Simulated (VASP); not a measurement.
# AlRh (Pm-3m) in VASP: a series of runs

Runs on AlRh. Level: PBEsol. Tasks: single point, relaxation of cell and atoms.

Everything below comes from runs of VASP 6.6.1. Logs are shortened: lines on timing, memory, paths and dates and some standing lists are left out, and cuts for length are marked.

### 1 The cell of the first run

It takes space group Pm-3m (No. 221, cubic). The conventional cell has a = 2.972 Å, b = 2.972 Å, c = 2.972 Å, α = 90.00°, β = 90.00°, γ = 90.00°. Al (site symmetry m-3m) has 8 Rh at 2.57 Å and 6 Al at 2.97 Å within 3.4 Å. Within 3.4 Å of Rh (site symmetry m-3m) lie 8 Al at 2.57 Å and 6 Rh at 2.97 Å.

### 2 Single point, PBEsol

File INCAR:

```
  ALGO = Normal
  EDIFF = 1E-6
  ENCUT = 500
  GGA = PS
  GGA_COMPAT = False
  ISIF = 2
  ISMEAR = -1
  LASPH = True
  LCHARG = False
  LREAL = False
  LWAVE = False
  NBANDS = 16
  NELM = 120
  PREC = Accurate
  SIGMA = 0.08
```

File KPOINTS:

```
k-points
0
Gamma
  12 12 12
```

File POSCAR:

```
AlRh
1.0
    2.9723754120      0.0000000000      0.0000000000
    0.0000000000      2.9723754120      0.0000000000
    0.0000000000      0.0000000000      2.9723754120
Al Rh
1 1
Direct
    0.0000000000      0.0000000000      0.0000000000
    0.5000000000      0.5000000000      0.5000000000
```

Potentials or basis: VASP PAW PBE potentials, release 64 (Al, Rh_pv).

Launch:

```console
$ cat potpaw_PBE.64/Al/POTCAR potpaw_PBE.64/Rh_pv/POTCAR > POTCAR
$ mpirun -np 1 vasp_std > vasp.out
```

OUTCAR:

```text
EDIFF = 1E-6
   ENCUT = 500
   GGA = PS
   ISIF = 2
   ISMEAR = -1
   LASPH = True
   LREAL = False
   NELM = 120
   PREC = Accurate

 ion  position               nearest neighbor table
   1  0.000  0.000  0.000-   2 2.57   2 2.57   2 2.57   2 2.57   2 2.57   2 2.57   2 2.57   2 2.57

   2  0.500  0.500  0.500-   1 2.57   1 2.57   1 2.57   1 2.57   1 2.57   1 2.57   1 2.57   1 2.57

  LATTYP: Found a simple cubic cell.
 ALAT       =     2.9723754120

  Lattice vectors:

 A1 = (   2.9723754120,   0.0000000000,   0.0000000000)
 A2 = (   0.0000000000,   2.9723754120,   0.0000000000)
 A3 = (   0.0000000000,   0.0000000000,   2.9723754120)

Analysis of symmetry for initial positions (statically):
=====================================================================
 Subroutine PRICEL returns:
 Original cell was already a primitive cell.

 Routine SETGRP: Setting up the symmetry group for a
 simple cubic supercell.

 Subroutine GETGRP returns: Found 48 space group operations
 (whereof 48 operations were pure point group operations)
 out of a pool of 48 trial point group operations.

The static configuration has the point symmetry O_h .

Analysis of symmetry for dynamics (positions and initial velocities):
=====================================================================
 Subroutine PRICEL returns:
 Original cell was already a primitive cell.

 Routine SETGRP: Setting up the symmetry group for a
 simple cubic supercell.

 Subroutine GETGRP returns: Found 48 space group operations
 (whereof 48 operations were pure point group operations)
 out of a pool of 48 trial point group operations.

The dynamic configuration has the point symmetry O_h .

 Subroutine INISYM returns: Found 48 space group operations
 (whereof 48 operations are pure point group operations),
 and found     1 'primitive' translations

----------------------------------------------------------------------------------------

                                     Primitive cell

  volume of cell :      26.2610

  direct lattice vectors                    reciprocal lattice vectors
     2.972375412  0.000000000  0.000000000     0.336431258  0.000000000  0.000000000
     0.000000000  2.972375412  0.000000000     0.000000000  0.336431258  0.000000000
     0.000000000  0.000000000  2.972375412     0.000000000  0.000000000  0.336431258

  length of vectors
     2.972375412  2.972375412  2.972375412     0.336431258  0.336431258  0.336431258

  position of ions in fractional coordinates (direct lattice)
     0.000000000  0.000000000  0.000000000
     0.500000000  0.500000000  0.500000000

  ion indices of the primitive-cell ions
   primitive index   ion index
                 1           1
                 2           2

----------------------------------------------------------------------------------------

 KPOINTS: k-points

Automatic generation of k-mesh.
 Grid dimensions read from file:
 generate k-points for:   12   12   12

 Generating k-lattice:

  Cartesian coordinates                     Fractional coordinates (reciprocal lattice)
     0.028035938  0.000000000  0.000000000     0.083333333  0.000000000  0.000000000
     0.000000000  0.028035938  0.000000000     0.000000000  0.083333333  0.000000000
     0.000000000  0.000000000  0.028035938     0.000000000  0.000000000  0.083333333

  Length of vectors
     0.028035938  0.028035938  0.028035938

  Shift w.r.t. Gamma in fractional coordinates (k-lattice)
     0.000000000  0.000000000  0.000000000

 Subroutine IBZKPT returns following result:
 ===========================================

 Found     84 irreducible k-points:

 Following reciprocal coordinates:
            Coordinates               Weight
  0.000000  0.000000  0.000000      1.000000
  0.083333  0.000000  0.000000      6.000000
  0.166667  0.000000  0.000000      6.000000
  0.250000  0.000000  0.000000      6.000000
  0.333333  0.000000  0.000000      6.000000
  0.416667  0.000000  0.000000      6.000000
[... 16 lines left out ...]
  0.333333  0.333333  0.000000     12.000000
  0.416667  0.333333  0.000000     24.000000
 [... further k-points ...]
   k-points           NKPTS =     84   k-points in BZ     NKDIM =     84   number of bands    NBANDS=     16
   number of dos      NEDOS =    301   number of ions     NIONS =      2
   total plane-waves  NPLWV =  13824
   dimension x,y,z NGX =    24 NGY =   24 NGZ =   24
   dimension x,y,z NGXF=    48 NGYF=   48 NGZF=   48
   ions per type =               1   1
   NGX,Y,Z   is equivalent  to a cutoff of  13.42, 13.42, 13.42 a.u.
   NGXF,Y,Z  is equivalent  to a cutoff of  26.85, 26.85, 26.85 a.u.
 SYSTEM =  unknown system
   PREC   = accura    normal or accurate (medium, high low for compatibility)
   ISTART =      0    job   : 0-new  1-cont  2-samecut
   ICHARG =      2    charge: 1-file 2-atom 10-const
   ISPIN  =      1    spin polarized calculation?
   LNONCOLLINEAR =      F non collinear calculations
   LSORBIT =      F    spin-orbit coupling
   LASPH  =      T    aspherical Exc in radial PAW
   ENCUT  =  500.0 eV  36.75 Ry    6.06 a.u.   5.42  5.42  5.42*2*pi/ulx,y,z
   NELM   =    120;   NELMIN=  2; NELMDL= -5     # of ELM steps
   EDIFF  = 0.1E-05   stopping-criterion for ELM
   LREAL  =      F    real-space projection
   EDIFFG = 0.1E-04   stopping-criterion for IOM
   NSW    =      0    number of steps for IOM
   IBRION =     -1    ionic relax: 0-MD 1-quasi-New 2-CG
   NFREE  =      0    steps in history (QN), initial steepest desc. (CG)
   ISIF   =      2    stress and relaxation
   ISYM   =      2    0-nonsym 1-usesym 2-fastsym
   POTIM  = 0.5000    time-step for ionic-motion
   TEBEG  =    0.0;   TEEND  =   0.0 temperature during run
   PSTRESS=    0.0 pullay stress
   NELECT =      18.0000    total number of electrons
   NUPDOWN=      -1.0000    fix difference up-down
   EMIN   =  10.00;   EMAX   =-10.00  energy-range for DOS
   EFERMI =   0.00;   METHOD = LEGACY
   ISMEAR =    -1;   SIGMA  =   0.08  broadening in eV -4-tet -1-fermi 0-gaus
   EFERMI_NEDOS =   21; number of points for ismear=-14 and -15
   IALGO  =     38    algorithm
   IMIX   =      4    mixing-type and parameters
     AMIX     =   0.40;   BMIX     =  1.00
     AMIX_MAG =   1.60;   BMIX_MAG =  1.00
  volume/ion in A,a.u.               =      13.13        88.61
  Fermi-wavevector in a.u.,A,eV,Ry     =   1.443429  2.727685 28.347554  2.083486
  Thomas-Fermi vector in A             =   2.561837
   LORBIT       =      0    0 simple, 1 ext, 2 COOP (PROOUT), +10 PAW based schemes
   GGA     = PS    functional components
   LHFCALC =     F    Hartree Fock is set to
   AEXX    =    0.0000 exact exchange contribution
   IVDW    =     0    specifies the selected vdW correction
   LEPSILON=     F    determine dielectric tensor
   LRPA    =     F    only Hartree local field effects (RPA)
 non-spin polarized calculation
  energy-cutoff  :      500.00
  volume of cell :       26.26
 maximum number of plane-waves:       691
 NGX is ok and might be reduce to    24
   NGX = 11   NGY = 11   NGZ = 11

 number of electron      17.9999997 magnetization

 Free energy of the ion-electron system (eV)
  ---------------------------------------------------
  ext. energy  EPLUGINS =         0.00000000
  ---------------------------------------------------
  free energy    TOTEN  =       -14.41528743 eV

  energy without entropy =      -14.40303687  energy(sigma->0) =      -14.40916215

 E-fermi :  11.6496     XC(G=0): -12.7925

 val. band max:       11.6127840036   @ k =   0.5000   0.3333   0.0000
 cond. band min:      11.6552294755   @ k =   0.5000   0.4167   0.1667
 fundamental gap:      0.0424454719
 Fermi energy:        11.6496156356

 k-point     1 :       0.0000    0.0000    0.0000
  band No.  band energies     occupation
      1     -35.0617      2.00000
      2     -35.0617      2.00000
      3     -35.0617      2.00000
      4       0.7298      2.00000
      5       6.6079      2.00000
      6       6.6079      2.00000
[... 8 lines left out ...]
     15      25.5607      0.00000
     16      30.9318      0.00000

 k-point     2 :       0.0833    0.0000    0.0000
  band No.  band energies     occupation
      1     -35.0720      2.00000
      2     -35.0609      2.00000
      3     -35.0609      2.00000
      4       0.8623      2.00000
      5       6.6498      2.00000
      6       6.6540      2.00000
[... 8 lines left out ...]
     15      25.9934      0.00000
     16      30.1683      0.00000

 k-point     3 :       0.1667    0.0000    0.0000
  band No.  band energies     occupation
      1     -35.1001      2.00000
      2     -35.0586      2.00000
      3     -35.0586      2.00000
      4       1.2524      2.00000
      5       6.7484      2.00000
      6       6.7673      2.00000
[... 8 lines left out ...]
     15      27.3551      0.00000
     16      28.6912      0.00000

 k-point     4 :       0.2500    0.0000    0.0000
  band No.  band energies     occupation
      1     -35.1383      2.00000
      2     -35.0554      2.00000
      3     -35.0554      2.00000
      4       1.8778      2.00000
      5       6.7504      2.00000
      6       6.9361      2.00000
[... 8 lines left out ...]
     15      27.0684      0.00000
     16      27.0684      0.00000

 k-point     5 :       0.3333    0.0000    0.0000
  band No.  band energies     occupation
      1     -35.1763      2.00000
      2     -35.0522      2.00000
      3     -35.0522      2.00000
      4       2.7022      2.00000
      5       6.4481      2.00000
      6       7.1159      2.00000
[... 8 lines left out ...]
     15      25.4785      0.00000
     16      25.4785      0.00000

 k-point     6 :       0.4167    0.0000    0.0000
  band No.  band energies     occupation
      1     -35.2040      2.00000
      2     -35.0499      2.00000
      3     -35.0499      2.00000
      4       3.6689      2.00000
      5       5.7446      2.00000
      6       7.2556      2.00000
[... 8 lines left out ...]
     15      24.0189      0.00000
     16      24.0253      0.00000

 k-point     7 :       0.5000    0.0000    0.0000
  band No.  band energies     occupation
      1     -35.2141      2.00000
      2     -35.0490      2.00000
      3     -35.0490      2.00000
      4       4.5214      2.00000
      5       4.9573      2.00000
      6       7.3086      2.00000
[... 8 lines left out ...]
     15      23.1285      0.00000
     16      24.1532      0.00000

 k-point     8 :       0.0833    0.0833    0.0000
  band No.  band energies     occupation
      1     -35.0716      2.00000
      2     -35.0708      2.00000
      3     -35.0600      2.00000
      4       0.9936      2.00000
      5       6.6911      2.00000
      6       6.7034      2.00000
[... 8 lines left out ...]
     15      26.3712      0.00000
     16      29.4152      0.00000

 k-point     9 :       0.1667    0.0833    0.0000
  band No.  band energies     occupation
      1     -35.0992      2.00000
      2     -35.0688      2.00000
      3     -35.0577      2.00000
      4       1.3796      2.00000
      5       6.7890      2.00000
      6       6.8243      2.00000
[... 8 lines left out ...]
     15      27.5549      0.00000
     16      28.0202      0.00000
[... 172 lines left out ...]
 k-point    19 :       0.2500    0.2500    0.0000
  band No.  band energies     occupation
      1     -35.1321      2.00000
      2     -35.1291      2.00000
      3     -35.0490      2.00000
      4       2.8865      2.00000
      5       6.7893      2.00000
      6       7.4509      2.00000
[... 8 lines left out ...]
     15      26.2640      0.00000
     16      26.4035      0.00000

 k-point    20 :       0.3333    0.2500    0.0000
  band No.  band energies     occupation
      1     -35.1679      2.00000
      2     -35.1267      2.00000
      3     -35.0457      2.00000
      4       3.5619      2.00000
      5       6.4933      2.00000
      6       7.6822      2.00000
[... 8 lines left out ...]
     15      25.3571      0.00000
     16      27.2763      0.00000

 k-point    21 :       0.4167    0.2500    0.0000
  band No.  band energies     occupation
      1     -35.1951      2.00000
      2     -35.1239      2.00000
      3     -35.0434      2.00000
      4       4.2712      2.00000
      5       6.0195      2.00000
      6       7.8348      2.00000
[... 8 lines left out ...]
     15      24.5080      0.00000
     16      27.4628      0.00000

 k-point    22 :       0.5000    0.2500    0.0000
  band No.  band energies     occupation
      1     -35.2050      2.00000
      2     -35.1228      2.00000
      3     -35.0425      2.00000
      4       4.7006      2.00000
      5       5.6742      2.00000
      6       7.8963      2.00000
[... 8 lines left out ...]
     15      24.0775      0.00000
     16      27.4830      0.00000

 k-point    23 :       0.3333    0.3333    0.0000
  band No.  band energies     occupation
      1     -35.1648      2.00000
      2     -35.1626      2.00000
      3     -35.0425      2.00000
      4       4.0424      2.00000
      5       6.4163      2.00000
      6       8.0578      2.00000
[... 8 lines left out ...]
     15      25.4228      0.00000
     16      26.7821      0.00000

 k-point    24 :       0.4167    0.3333    0.0000
  band No.  band energies     occupation
      1     -35.1907      2.00000
      2     -35.1606      2.00000
      3     -35.0401      2.00000
      4       4.4160      2.00000
      5       6.3596      2.00000
      6       8.2685      2.00000
[... 8 lines left out ...]
     15      25.5898      0.00000
     16      26.4262      0.00000

 [... further k-points ...]

------------------------ aborting loop because EDIFF is reached ----------------------------------------

  FORCE on cell =-STRESS in cart. coord.  units (eV):
  Direction    XX          YY          ZZ          XY          YZ          ZX
  --------------------------------------------------------------------------------------
  -------------------------------------------------------------------------------------
  Total        0.0198976      0.0198976      0.0198976     -0.0000000      0.0000000      0.0000000
  in kB        1.2139466      1.2139466      1.2139466     -0.0000000      0.0000000      0.0000000
  external PRESSURE =       1.2139466 kB  Pullay stress =       0.0000000 kB

 VOLUME and BASIS-vectors are now :
 -----------------------------------------------------------------------------
  energy-cutoff  :      500.00
  volume of cell :       26.26
      direct lattice vectors                 reciprocal lattice vectors
     2.972375412  0.000000000  0.000000000     0.336431258  0.000000000  0.000000000
     0.000000000  2.972375412  0.000000000     0.000000000  0.336431258  0.000000000
     0.000000000  0.000000000  2.972375412     0.000000000  0.000000000  0.336431258

 POSITION                                       TOTAL-FORCE (eV/Angst)
 -----------------------------------------------------------------------------------
      0.00000      0.00000      0.00000         0.000000      0.000000      0.000000
      1.48619      1.48619      1.48619         0.000000      0.000000      0.000000
 -----------------------------------------------------------------------------------
    total drift:                                0.000000     -0.000000     -0.000000

  FREE ENERGIE OF THE ION-ELECTRON SYSTEM (eV)
  ---------------------------------------------------
  free  energy   TOTEN  =       -14.4152874278 eV

  energy  without entropy=      -14.4030368673  energy(sigma->0) =      -14.40916215
```

Wall time 20 s (1 thread of Intel Xeon 8481C, shared host); peak memory 0.16 GiB.

Results:

```
Free energy            : -14.4153 eV
Pressure               : 0.1 GPa
Band gap on the k mesh : zero (bands 9 and 10 overlap by 2.57 eV)
```

Levels at points of the mesh, in eV from the Fermi level:
```csv
k point,band 5,band 6,band 7,band 8,band 9,band 10,band 11,band 12,band 13,band 14
"(0.00, 0.00, 0.00)",-5.04,-5.04,-1.73,-1.73,-1.73,5.04,5.04,5.04,9.59,9.59
"(0.50, 0.00, 0.00)",-6.69,-4.34,-3.25,-3.25,-1.52,0.28,6.63,9.94,9.94,11.48
"(0.50, 0.50, 0.00)",-4.57,-2.89,-2.89,-2.58,-2.58,-0.55,3.46,4.45,9.87,13.67
"(0.50, 0.50, 0.50)",-5.96,-5.96,-0.47,-0.47,1.79,2.80,2.80,2.80,6.77,6.77
```

Caveat: the PAW data sets were made with another functional, which shifts forces and pressure a little.

(Continued in part 2 of 2.)

The gap in the log of VASP goes by the Fermi energy; the results here count the filled bands.